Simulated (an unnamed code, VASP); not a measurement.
# GaP: VASP beside the unnamed code

One calculation is typed for both programs; each brings its own data sets and cutoff. How far apart do they land? The cell comes out of the VASP series on this material, whose earlier steps may have relaxed, scaled or displaced it; both programs get it as it stands.

Program: the unnamed code. Level of theory: plane waves, with VASP 6.6.1 beside it; relaxation of cell and atoms at LDA and zone-centre phonons at r2SCAN. Results are calculated unless marked as measured.

### 1. The structure

The structure is hexagonal, space group P6_3mc (No. 186). Conventional cell: a = 3.800 Å, b = 3.800 Å, c = 6.267 Å, α = 90.00°, β = 90.00°, γ = 120.00°. Nearest to Ga lie 4 P at 2.33 to 2.34 Å. Nearest to P lie 4 Ga at 2.33 to 2.34 Å. Farther neighbours are not listed.

As a file:

```cif
data_structure
_symmetry_space_group_name_H-M 'P 1'
_symmetry_Int_Tables_number 1
_cell_length_a 3.7997
_cell_length_b 3.7997
_cell_length_c 6.2672
_cell_angle_alpha 90.000
_cell_angle_beta 90.000
_cell_angle_gamma 120.000
_cell_volume 78.36
loop_
_atom_site_label
_atom_site_type_symbol
_atom_site_fract_x
_atom_site_fract_y
_atom_site_fract_z
_atom_site_occupancy
Ga1 Ga 0.33333 0.66667 0.00010 1
Ga2 Ga 0.66667 0.33333 0.50010 1
P3 P 0.33333 0.66667 0.37390 1
P4 P 0.66667 0.33333 0.87390 1
```

### 2. The unnamed code: relaxation of cell and atoms, LDA

The unnamed code runs on its default PAW (the set named soft_2) files.

The relaxed volume is the usual yardstick between codes: its relative difference is about their pressure difference at one cell divided by the bulk modulus.

input.yaml reads:

```yaml
crystal:
  lattice:
    - [3.7997319032, 0.0, 0.0]
    - [-1.8998659516, 3.2906643558, 0.0]
    - [0.0, 0.0, 6.2671973913]
  atoms:
    - { symbol: Ga, position: [0.3333333333, 0.6666666667, 0.0001020788] }
    - { symbol: Ga, position: [0.6666666667, 0.3333333333, 0.5001020788] }
    - { symbol: P, position: [0.3333333333, 0.6666666667, 0.3738979212] }
    - { symbol: P, position: [0.6666666667, 0.3333333333, 0.8738979212] }
hamiltonian:
  xc: lda
  pseudopotentials: { kind: paw }
kpoints:
  mp_grid: { grid: [10, 10, 6] }
scf:
  occupations: { method: gaussian, width: 0.03 }
relax:
  f_tol: 0.01
  max_steps: 60
  cell: { stress_tol: 0.05 }
output:
  forces: true
  stress: true
```

On the command line:

```bash
$ dft run input.yaml --threads 4 --pin off --max-ram 9216MiB --backend cpu --events-out ev --progress --plain --runs-dir out
```

Numbers of over 12 decimals in the logs are rounded to 6 here.

What it wrote:

```text
Engine: dft, aarch64-unknown-linux-gnu
Pseudopotentials: kind: paw
Pseudopotential: Ga, paw, valence charge 13, recommended cutoff 420 eV (normal), Ga.paw
Pseudopotential: P, paw, valence charge 5, recommended cutoff 420 eV (normal), P.paw
Functional definition: SPW92
  exchange = slater_x
  correlation = pw_c
Crystal: 4 atoms, lattice volume = 78.363 Å³
Basis set: ecut = 420 eV, 1521 PW (Γ)
Bands: 22, of which v1, the nominal top of the filled ones, is band 18 counted from 1 (17 counted from 0)
Symmetry: 12 space group operations
Space group: P63mc (ITA 186), of the structure as read, at distance tolerance 4.3e-5 Å
k-points: 56 of 600 (time reversal used)
Non-local potential: Ga, projectors of the file, l = 0: 2, l = 1: 2, l = 2: 3, l = 3: 1
Non-local potential: P, projectors of the file, l = 0: 2, l = 1: 2, l = 2: 2
PAW form: soft (Blöchl's): semilocal exchange-correlation on the pseudo side does not see the compensation charge
PAW frozen core: Ga, regenerated for the run's functional, and the local potential with it (the file was generated under x = pbe(κ = 0.804, μ = 0.219515), c = pbe(β = 0.066725))
PAW frozen core: P, regenerated for the run's functional, and the local potential with it (the file was generated under x = pbe(κ = 0.804, μ = 0.219515), c = pbe(β = 0.066725))
PAW one-centre angular grid: Ga, 590 points (default); XC on 64 Gauss nodes
PAW one-centre angular grid: P, 110 points (default); XC on 64 Gauss nodes
Initial density: superposition of atomic densities (neutral atoms: chi_scale 0, normalization atom), corrected by the library's trained network
Initial wavefunctions: pseudopotential atomic-orbital guess
Functional: x = slater, c = lda
SCF iter   1: F=—  HF=-8867.513186 eV  |F-HF|=—  |Δ(HF+E_count)|=         —  Δρ=6.50e-3  dr2=3.13e-2  ethr=1.77e-3  ⟨swp⟩=6.5  Hψ=6363  notcnv=0
preconditioner: auto → Resta (q_TF=auto, 2.397 Å⁻¹)  ε∞=4.2  [insulator: Δε(μ)=1.236 eV  Ē_g=14.019 eV  σ=0.030 eV  W_gap=1.00  n_scr=22 (ndim 8)  ℏωp=25.2 eV  f_vac=0.019  D(μ)=0.00/eV (n_scr^D=0)  ε∞_Penn≈4.2]
SCF iter   2: F=—  HF=-8867.502514 eV  |F-HF|=—  |Δ(HF+E_count)|=   1.07e-2  Δρ=3.24e-3  dr2=6.30e-3  ethr=8.68e-5  ⟨swp⟩=2.3  Hψ=2181  notcnv=0
SCF iter   3: F=—  HF=-8867.500840 eV  |F-HF|=—  |Δ(HF+E_count)|=   1.67e-3  Δρ=5.34e-4  dr2=2.04e-4  ethr=1.75e-5  ⟨swp⟩=3.0  Hψ=2366  notcnv=0
SCF iter   4: F=—  HF=-8867.500844 eV  |F-HF|=—  |Δ(HF+E_count)|=   3.88e-6  Δρ=3.16e-4  dr2=5.44e-5  ethr=5.68e-7  ⟨swp⟩=2.0  Hψ=2307  notcnv=0
SCF iter   5: F=—  HF=-8867.500786 eV  |F-HF|=—  |Δ(HF+E_count)|=   5.86e-5  Δρ=7.15e-5  dr2=5.09e-6  ethr=1.51e-7  ⟨swp⟩=2.0  Hψ=2276  notcnv=0
SCF iter   6: F=—  HF=-8867.500787 eV  |F-HF|=—  |Δ(HF+E_count)|=   1.03e-6  Δρ=1.76e-5  dr2=2.10e-7  ethr=1.41e-8  ⟨swp⟩=2.2  Hψ=1591  notcnv=0
SCF iter   7: F=-8867.500787 eV  HF=-8867.500787 eV  |F-HF|=2.00e-11  |Δ(HF+E_count)|=   5.91e-8  Δρ=2.54e-6  dr2=5.48e-9  ethr=2.78e-10  ⟨swp⟩=4.9  Hψ=4607  notcnv=0
SCF 1 converged in 7 iterations: F = -8867.500787 eV  dr2 = 5.48e-9
  greatest PAW one-centre occupation: 0.994 electrons in one spin orbital (limit 2), on the Ga atom at site 0 (counted from 0), in its partial waves of l = 2
relax step   1: F+E_penalty+E_count = -8867.50078676 eV  Δ(F+E_penalty+E_count) = +0.000e0 eV  max|allowed force component| = 1.427e-3 eV/Å  Δτ_max = 0.0000 Å  P = -0.067 GPa  Ω = 78.363 Å³  (7 SCF iters, dr2 threshold 1.00e-7 eV, accepted)
[...]
relax step   2: F+E_penalty+E_count = -8867.50081110 eV  Δ(F+E_penalty+E_count) = -2.434e-5 eV  max|allowed force component| = 1.055e-5 eV/Å  Δτ_max = 0.0002 Å  P = -0.021 GPa  Ω = 78.322 Å³  energy of the carried Pulay correction = +1.242e-5 eV  (4 SCF iters, dr2 threshold 1.29e-8 eV, accepted)
[...]
relax step   3: F+E_penalty+E_count = -8867.50080224 eV  Δ(F+E_penalty+E_count) = +8.860e-6 eV  max|allowed force component| = 1.046e-5 eV/Å  Δτ_max = 0.0000 Å  P = -0.021 GPa  Ω = 78.322 Å³  stress off target by 2.77e-2 GPa  SCF on the basis re-selected at this cell (its energy is not comparable with the rows above)  (6 SCF iters)
basis re-selected at this cell: Δ(F+E_penalty+E_count) = +8.860e-6 eV, ΔP = -0.000 GPa vs the last step (what re-selecting the basis moved, of the pressure what is left beyond the Pulay correction that the steps carried, after the strain that the cell walked since its last selection, with what the two solves' SCF thresholds leave and, on support functions, any second-order correction that the steps lacked; it is no m [...]
SCF converged after 6 iterations
Free energy (F): -8867.500802 eV
Harris-Foulkes:  -8867.500802 eV  (|F-HF|=7.28e-12)
Internal energy: -8867.500802 eV  (E = F + TS)
E sigma→0 (E₀):  -8867.500802 eV
Fermi energy:    8.017564 eV
--- Per-component energies (eV) ---
  E_band       = -116.723138
  E_kinetic    = 375.430022
  E_local      = -4372.203696  (includes V_loc(G=0)·N_el)
  E_nonlocal   = 924.155116
  E_hartree    = 2020.313147
  E_xc         = -261.315985
  E_vxc        = -240.694228  (∫ρ·V_xc dr)
  E_paw        = -4905.656400  (= ΣΔE_a)
  E_vpaw       = -844.036553  (= ΣTr[D̂ρ^β])
  E_aug_tail   = -0.000249  (compensation charges beyond the density's cutoff)
  E_ewald      = -2651.914420
  E_core_change = 3.691663  (= ΣΔE_core)
  E_smearing   = -0.000000  (= −TS)
  E_closure    = 0.000000  (closes the sum)
  Σ components = -8867.500802   (vs F -8867.500802, Δ=0.00e0)
--- Forces (eV/Å), atoms counted from 1 ---
  atom   1  Ga     0.00000000    -0.00000000     0.00001045
  atom   2  Ga     0.00000000     0.00000000     0.00001045
  atom   3  P      0.00000000    -0.00000000    -0.00001047
  atom   4  P      0.00000000     0.00000000    -0.00001047
  max |Σ_I F_I| component: 3.09e-8 eV/Å
--- Stress (GPa, compression-positive) ---
       -0.017212      -0.000000       0.000000
       -0.000000      -0.017212       0.000000
        0.000000       0.000000      -0.027713
  P = ⅓ Tr σ = -0.0207 GPa (-0.207 kbar)
--- Relaxed structure (2 steps of the walk, 2 accepted, 1 SCFs on fresh bases) ---
  F+E_penalty+E_count = -8867.50080224 eV   max|allowed force component| = 1.046e-5 eV/Å   (the final SCF, on the basis selected at the relaxed cell)
  cell:  # Å, volume = 78.3215 Å³
    - [3.798793, 0, 0]
    - [-1.899397, 3.289851, 0]
    - [0, 0, 6.266993]
  atoms:
    - { symbol: Ga, position: [0.333333, 0.666667, 0.000129442] }
    - { symbol: Ga, position: [0.666667, 0.333333, 0.500129] }
    - { symbol: P, position: [0.333333, 0.666667, 0.373871] }
    - { symbol: P, position: [0.666667, 0.333333, 0.873871] }
```

It took 6.5 s on 4 threads of Arm Neoverse V1, shared host; peak memory 0.4 GiB; 25 s of CPU time.

### 3. VASP: relaxation of cell and atoms, LDA

The same cell, functional (in two slightly different forms), mesh and smearing now go to VASP, with its own data sets and cutoff.

Lines of VASP's logs that name or quote its potential files are left out.

INCAR reads:

```
SYSTEM = GaP
PREC = Accurate
ENCUT = 450
EDIFF = 1E-07
NELM = 100
ISMEAR = 0
SIGMA = 0.03
LREAL = .FALSE.
ALGO = Normal
GGA = CA
NBANDS = 24
LORBIT = 11
LWAVE = .FALSE.
LCHARG = .FALSE.
KPAR = 8
IBRION = 2
NSW = 50
ISIF = 3
EDIFFG = -0.002
```

POSCAR reads:

```
GaP
1.0
    3.7997319032      0.0000000000      0.0000000000
   -1.8998659516      3.2906643558      0.0000000000
    0.0000000000      0.0000000000      6.2671973913
Ga P
2 2
Direct
    0.3333333333      0.6666666667      0.0001020788
    0.6666666667      0.3333333333      0.5001020788
    0.3333333333      0.6666666667      0.3738979212
    0.6666666667      0.3333333333      0.8738979212
```

KPOINTS reads:

```
Automatic mesh
0
Gamma
10 10 6
0 0 0
```

The projector-augmented-wave data sets are Ga_d and P (LDA family, release 64).

On the command line:

```bash
$ mpirun -np 8 vasp_std
```

What it wrote:

```text
[banner, memory and clock lines left out]
running    8 mpi-ranks, on    1 nodes
 distrk:  each k-point on    1 cores,    8 groups
 distr:  one band on    1 cores,    1 groups

 POSCAR found type information on POSCAR GaP
 POSCAR found :  2 types and       4 ions
|                                                                             |
|           W    W    AA    RRRRR   N    N  II  N    N   GGGG   !!!           |
|           W    W   A  A   R    R  NN   N  II  NN   N  G    G  !!!           |
|           W    W  A    A  R    R  N N  N  II  N N  N  G       !!!           |
|           W WW W  AAAAAA  RRRRR   N  N N  II  N  N N  G  GGG   !            |
|           WW  WW  A    A  R   R   N   NN  II  N   NN  G    G                |
|           W    W  A    A  R    R  N    N  II  N    N   GGGG   !!!           |
|                                                                             |
|     For optimal performance we recommend to set                             |
|       NCORE = 2 up to number-of-cores-per-socket                            |
|     NCORE specifies how many cores store one orbital (NPAR=cpu/NCORE).      |
|     This setting can greatly improve the performance of VASP for DFT.       |
|     The default, NCORE=1 might be grossly inefficient on modern             |
|     multi-core architectures or massively parallel machines. Do your        |
|     Unfortunately you need to use the default for GW and RPA                |
|     calculations (for HF NCORE is supported but not extensively tested      |
|     yet).                                                                   |
|                                                                             |

 LDA part: xc-table for (Slater(with rela. corr.)+CA(PZ))
 , standard interpolation
 POSCAR, INCAR and KPOINTS ok, starting setup
 FFT: planning ... GRIDC
 FFT: planning ... GRID_SOFT
 FFT: planning ... GRID
 WAVECAR not read
 entering main loop
       N       E                     dE             d eps       ncg     rms          rms(c)
DAV:   1     0.229108434641E+03    0.22911E+03   -0.16346E+04  2704   0.208E+03
DAV:   2     0.305618679231E+01   -0.22605E+03   -0.21982E+03  3008   0.446E+02
DAV:   3    -0.208564352430E+02   -0.23913E+02   -0.23694E+02  3304   0.118E+02
DAV:   4    -0.215263900153E+02   -0.66995E+00   -0.66934E+00  3400   0.219E+01
DAV:   5    -0.215434035340E+02   -0.17014E-01   -0.17010E-01  3584   0.304E+00    0.638E+00
DAV:   6    -0.209767067388E+02    0.56670E+00   -0.98857E-01  3904   0.142E+01    0.387E+00
DAV:   7    -0.208781122540E+02    0.98594E-01   -0.42409E-01  3248   0.352E+00    0.141E+00
DAV:   8    -0.208711482218E+02    0.69640E-02   -0.69470E-02  3464   0.339E+00    0.240E-01
DAV:   9    -0.208705238896E+02    0.62433E-03   -0.93448E-03  3448   0.180E+00    0.774E-02
DAV:  10    -0.208704658604E+02    0.58029E-04   -0.10529E-03  3720   0.397E-01    0.325E-02
DAV:  11    -0.208704967326E+02   -0.30872E-04   -0.18093E-04  4216   0.133E-01    0.285E-02
DAV:  12    -0.208704899356E+02    0.67970E-05   -0.26904E-05  3312   0.532E-02    0.225E-02
DAV:  13    -0.208704900460E+02   -0.11040E-06   -0.12045E-06  3712   0.742E-03    0.219E-02
DAV:  14    -0.208704948049E+02   -0.47589E-05   -0.43604E-06  2792   0.128E-02    0.481E-02
DAV:  15    -0.208704870309E+02    0.77740E-05   -0.42053E-05  3608   0.594E-02    0.136E-02
DAV:  16    -0.208704870690E+02   -0.38102E-07   -0.26362E-06  3120   0.101E-02    0.115E-02
DAV:  17    -0.208704869888E+02    0.80177E-07   -0.80839E-08  2024   0.243E-03
   1 F= -.20870487E+02 E0= -.20870487E+02  d E =-.208705E+02
[...]
2 F= -.20870488E+02 E0= -.20870488E+02  d E =-.118437E-05
[...]
3 F= -.20870490E+02 E0= -.20870490E+02  d E =-.344943E-05
[...]
4 F= -.20870490E+02 E0= -.20870490E+02  d E =-.290376E-05
 curvature:  -0.13 expect dE=-0.114E-05 dE for cont linesearch -0.864E-06
 ZBRENT: bisectioning
 opt :   0.6498  next Energy=   -20.870491 (dE=-0.410E-05)
 bond charge predicted
       N       E                     dE             d eps       ncg     rms          rms(c)
DAV:   1    -0.208704926551E+02   -0.27403E-05   -0.32567E-05  3568   0.925E-02    0.899E-03
DAV:   2    -0.208704908667E+02    0.17884E-05   -0.46678E-06  3616   0.382E-02    0.417E-03
DAV:   3    -0.208704903771E+02    0.48956E-06   -0.72925E-07  3320   0.130E-02    0.825E-04
DAV:   4    -0.208704903381E+02    0.39033E-07   -0.12727E-07  1408   0.410E-03
   5 F= -.20870490E+02 E0= -.20870490E+02  d E =-.334924E-05
 curvature:  -0.19 expect dE=-0.157E-06 dE for cont linesearch -0.366E-07
 trial: gam=-0.05813 g(F)=  0.559E-06 g(S)=  0.290E-06 ort = 0.173E-05 (trialstep = 0.930E+00)
 search vector abs. value=  0.699E-06
 reached required accuracy - stopping structural energy minimisation
```

From OUTCAR (step 3):

```text
ion  position               nearest neighbor table
   1  0.333  0.667  0.000-   4 2.33   4 2.33   4 2.33   3 2.34
   2  0.667  0.333  0.500-   3 2.33   3 2.33   3 2.33   4 2.34
   3  0.333  0.667  0.374-   2 2.33   2 2.33   2 2.33   1 2.34
   4  0.667  0.333  0.874-   1 2.33   1 2.33   1 2.33   2 2.34

  LATTYP: Found a hexagonal cell.
 ALAT       =     3.7997319032
 C/A-ratio  =     1.6493788380

 Subroutine GETGRP returns: Found 12 space group operations
 (whereof  6 operations were pure point group operations)

The static configuration has the point symmetry C_3v.
 The point group associated with its full space group is C_6v.

 Found     56 irreducible k-points:

   k-points           NKPTS =     56   k-points in BZ     NKDIM =     56   number of bands    NBANDS=     24

   dimension x,y,z NGX =    28 NGY =   28 NGZ =   48
   dimension x,y,z NGXF=    56 NGYF=   56 NGZF=   96

   ENCUT  =  450.0 eV  33.07 Ry    5.75 a.u.   6.57  6.57 10.84*2*pi/ulx,y,z

   NELECT =      36.0000    total number of electrons

 k-points in reciprocal lattice and weights: Automatic mesh
   0.00000000  0.00000000  0.00000000       0.002
   0.10000000  0.00000000  0.00000000       0.010
   0.20000000  0.00000000  0.00000000       0.010
   0.30000000  0.00000000  0.00000000       0.010
   0.40000000  0.00000000  0.00000000       0.010
   0.50000000  0.00000000  0.00000000       0.005
   0.10000000  0.10000000  0.00000000       0.010
   0.20000000  0.10000000  0.00000000       0.020
   0.30000000  0.10000000  0.00000000       0.020
[...]
0.40000000  0.20000000  0.50000000       0.010
   0.30000000  0.30000000  0.50000000       0.010

 average (electrostatic) potential at core
       1 -66.2665       2 -66.2665       3 -84.3047       4 -84.3047

 E-fermi :   5.1403

 k-point     1 :       0.0000    0.0000    0.0000
  band No.  band energies     occupation
    ...
     14       3.6473      2.00000
     15       3.6473      2.00000
     16       4.7556      2.00000
     17       4.9584      2.00000
     18       4.9584      2.00000
     19       6.2600      0.00000
     20       6.8764      0.00000
     21       8.4859      0.00000
     22       8.4859      0.00000
     23       8.8811      0.00000
    ...

 k-point     2 :       0.1000    0.0000    0.0000
  band No.  band energies     occupation
    ...
     14       2.7510      2.00000
     15       3.4214      2.00000
     16       4.0235      2.00000
     17       4.6154      2.00000
     18       4.8114      2.00000
     19       6.9516      0.00000
     20       7.4257      0.00000
     21       8.3988      0.00000
     22       8.7529      0.00000
     23       9.1930      0.00000
    ...

 k-point     3 :       0.2000    0.0000    0.0000
  band No.  band energies     occupation
    ...
     14       1.3583      2.00000
     15       2.4977      2.00000
     16       2.9450      2.00000
     17       4.1642      2.00000
     18       4.4484      2.00000
     19       7.0045      0.00000
     20       7.9348      0.00000
     21       9.1998      0.00000
     22       9.2853      0.00000
     23       9.2899      0.00000
    ...

  Total       -0.0029149     -0.0029149      0.0026529      0.0000000      0.0000000      0.0000000
  in kB       -0.0596235     -0.0596235      0.0542651      0.0000000      0.0000000      0.0000000
  external PRESSURE =      -0.0216606 kB  Pullay stress =       0.0000000 kB

  energy-cutoff  :      450.00
  volume of cell :       78.33
      direct lattice vectors                 reciprocal lattice vectors
     3.799078879  0.000000000  0.000000000     0.263221700  0.151971119  0.000000000
    -1.899539440  3.290098820  0.000000000     0.000000000  0.303942238  0.000000000
    -0.000000000 -0.000000000  6.266456691     0.000000000  0.000000000  0.159579815

 POSITION                                       TOTAL-FORCE (eV/Angst)
 -----------------------------------------------------------------------------------
     -0.00000      2.19340      0.00070        -0.000000     -0.000000      0.001703
      1.89954      1.09670      3.13393        -0.000000     -0.000000      0.001703
     -0.00000      2.19340      2.34295         0.000000      0.000000     -0.001703
      1.89954      1.09670      5.47618         0.000000      0.000000     -0.001703
 -----------------------------------------------------------------------------------
    total drift:                                0.000000      0.000000      0.001209

  FREE ENERGIE OF THE ION-ELECTRON SYSTEM (eV)
  ---------------------------------------------------
  free  energy   TOTEN  =       -20.8704903381 eV

  energy  without entropy=      -20.8704903381  energy(sigma->0) =      -20.87049034

 reached required accuracy - stopping structural energy minimisation

 total charge
# of ion       s       p       d       tot
------------------------------------------
    1        0.876   0.895  10.018  11.789
    2        0.876   0.895  10.018  11.789
    3        1.022   1.536   0.000   2.557
    4        1.022   1.536   0.000   2.557
--------------------------------------------------
tot          3.796   4.860  20.036  28.693

[... 3 further parts left out ...]
```

CONTCAR:

```
GaP
   1.00000000000000
     3.7990788790229058    0.0000000000000000    0.0000000000000000
    -1.8995394395114529    3.2900988202733208    0.0000000000000000
    -0.0000000000000000   -0.0000000000000000    6.2664566905209664
  Ga              P
     2     2
Direct
     0.3333333332999970    0.6666666667000030    0.0001122825714676
     0.6666666667000030    0.3333333332999970    0.5001122825714676
     0.3333333332999970    0.6666666667000030    0.3738877174285276
     0.6666666667000030    0.3333333332999970    0.8738877174285277
```

### 4. Side by side

Known differences besides the PAW data sets themselves: the two LDA forms differ slightly; both relaxations stop at a tolerance, which leaves soft axes loose, and VASP keeps its plane-wave basis; the cutoff is 420 eV in the unnamed code and 450 eV in VASP; the unnamed code makes its cores anew for this functional, VASP keeps those of its LDA data sets; the unnamed code adds a Pulay correction to the stress that steers its cell, VASP none. Total energies have different zeros and are not compared.

The two programs side by side:

| quantity | unnamed code | VASP | difference |
| --- | --- | --- | --- |
| volume (Å³) | 78.32 | 78.33 | -0.01 % |
| edge a after relaxation, in the typed setting (Å) | 3.799 | 3.799 | -0.01 % |
| edge c after relaxation, in the typed setting (Å) | 6.267 | 6.266 | +0.01 % |

The walks stopped with -0.02 GPa left in the unnamed code and 0.00 GPa in VASP; each walk ends within a tolerance, so the volume difference is uncertain by about these residues over the bulk modulus, most in soft cells.

[end of part 1 of 2]

[Lines on the potential files, build, host, timing and source positions are cut from VASP's logs without a mark.]

[Logs are printed without paths, hosts, clocks, repeated set-up lines and the standing remarks that a program may print on its own settings, such as how far it seeks lower states.]

[Hosts, paths, dates, database ids (printed as entryN), source tags and the programs' standing remarks are cut or masked in the printed files.]
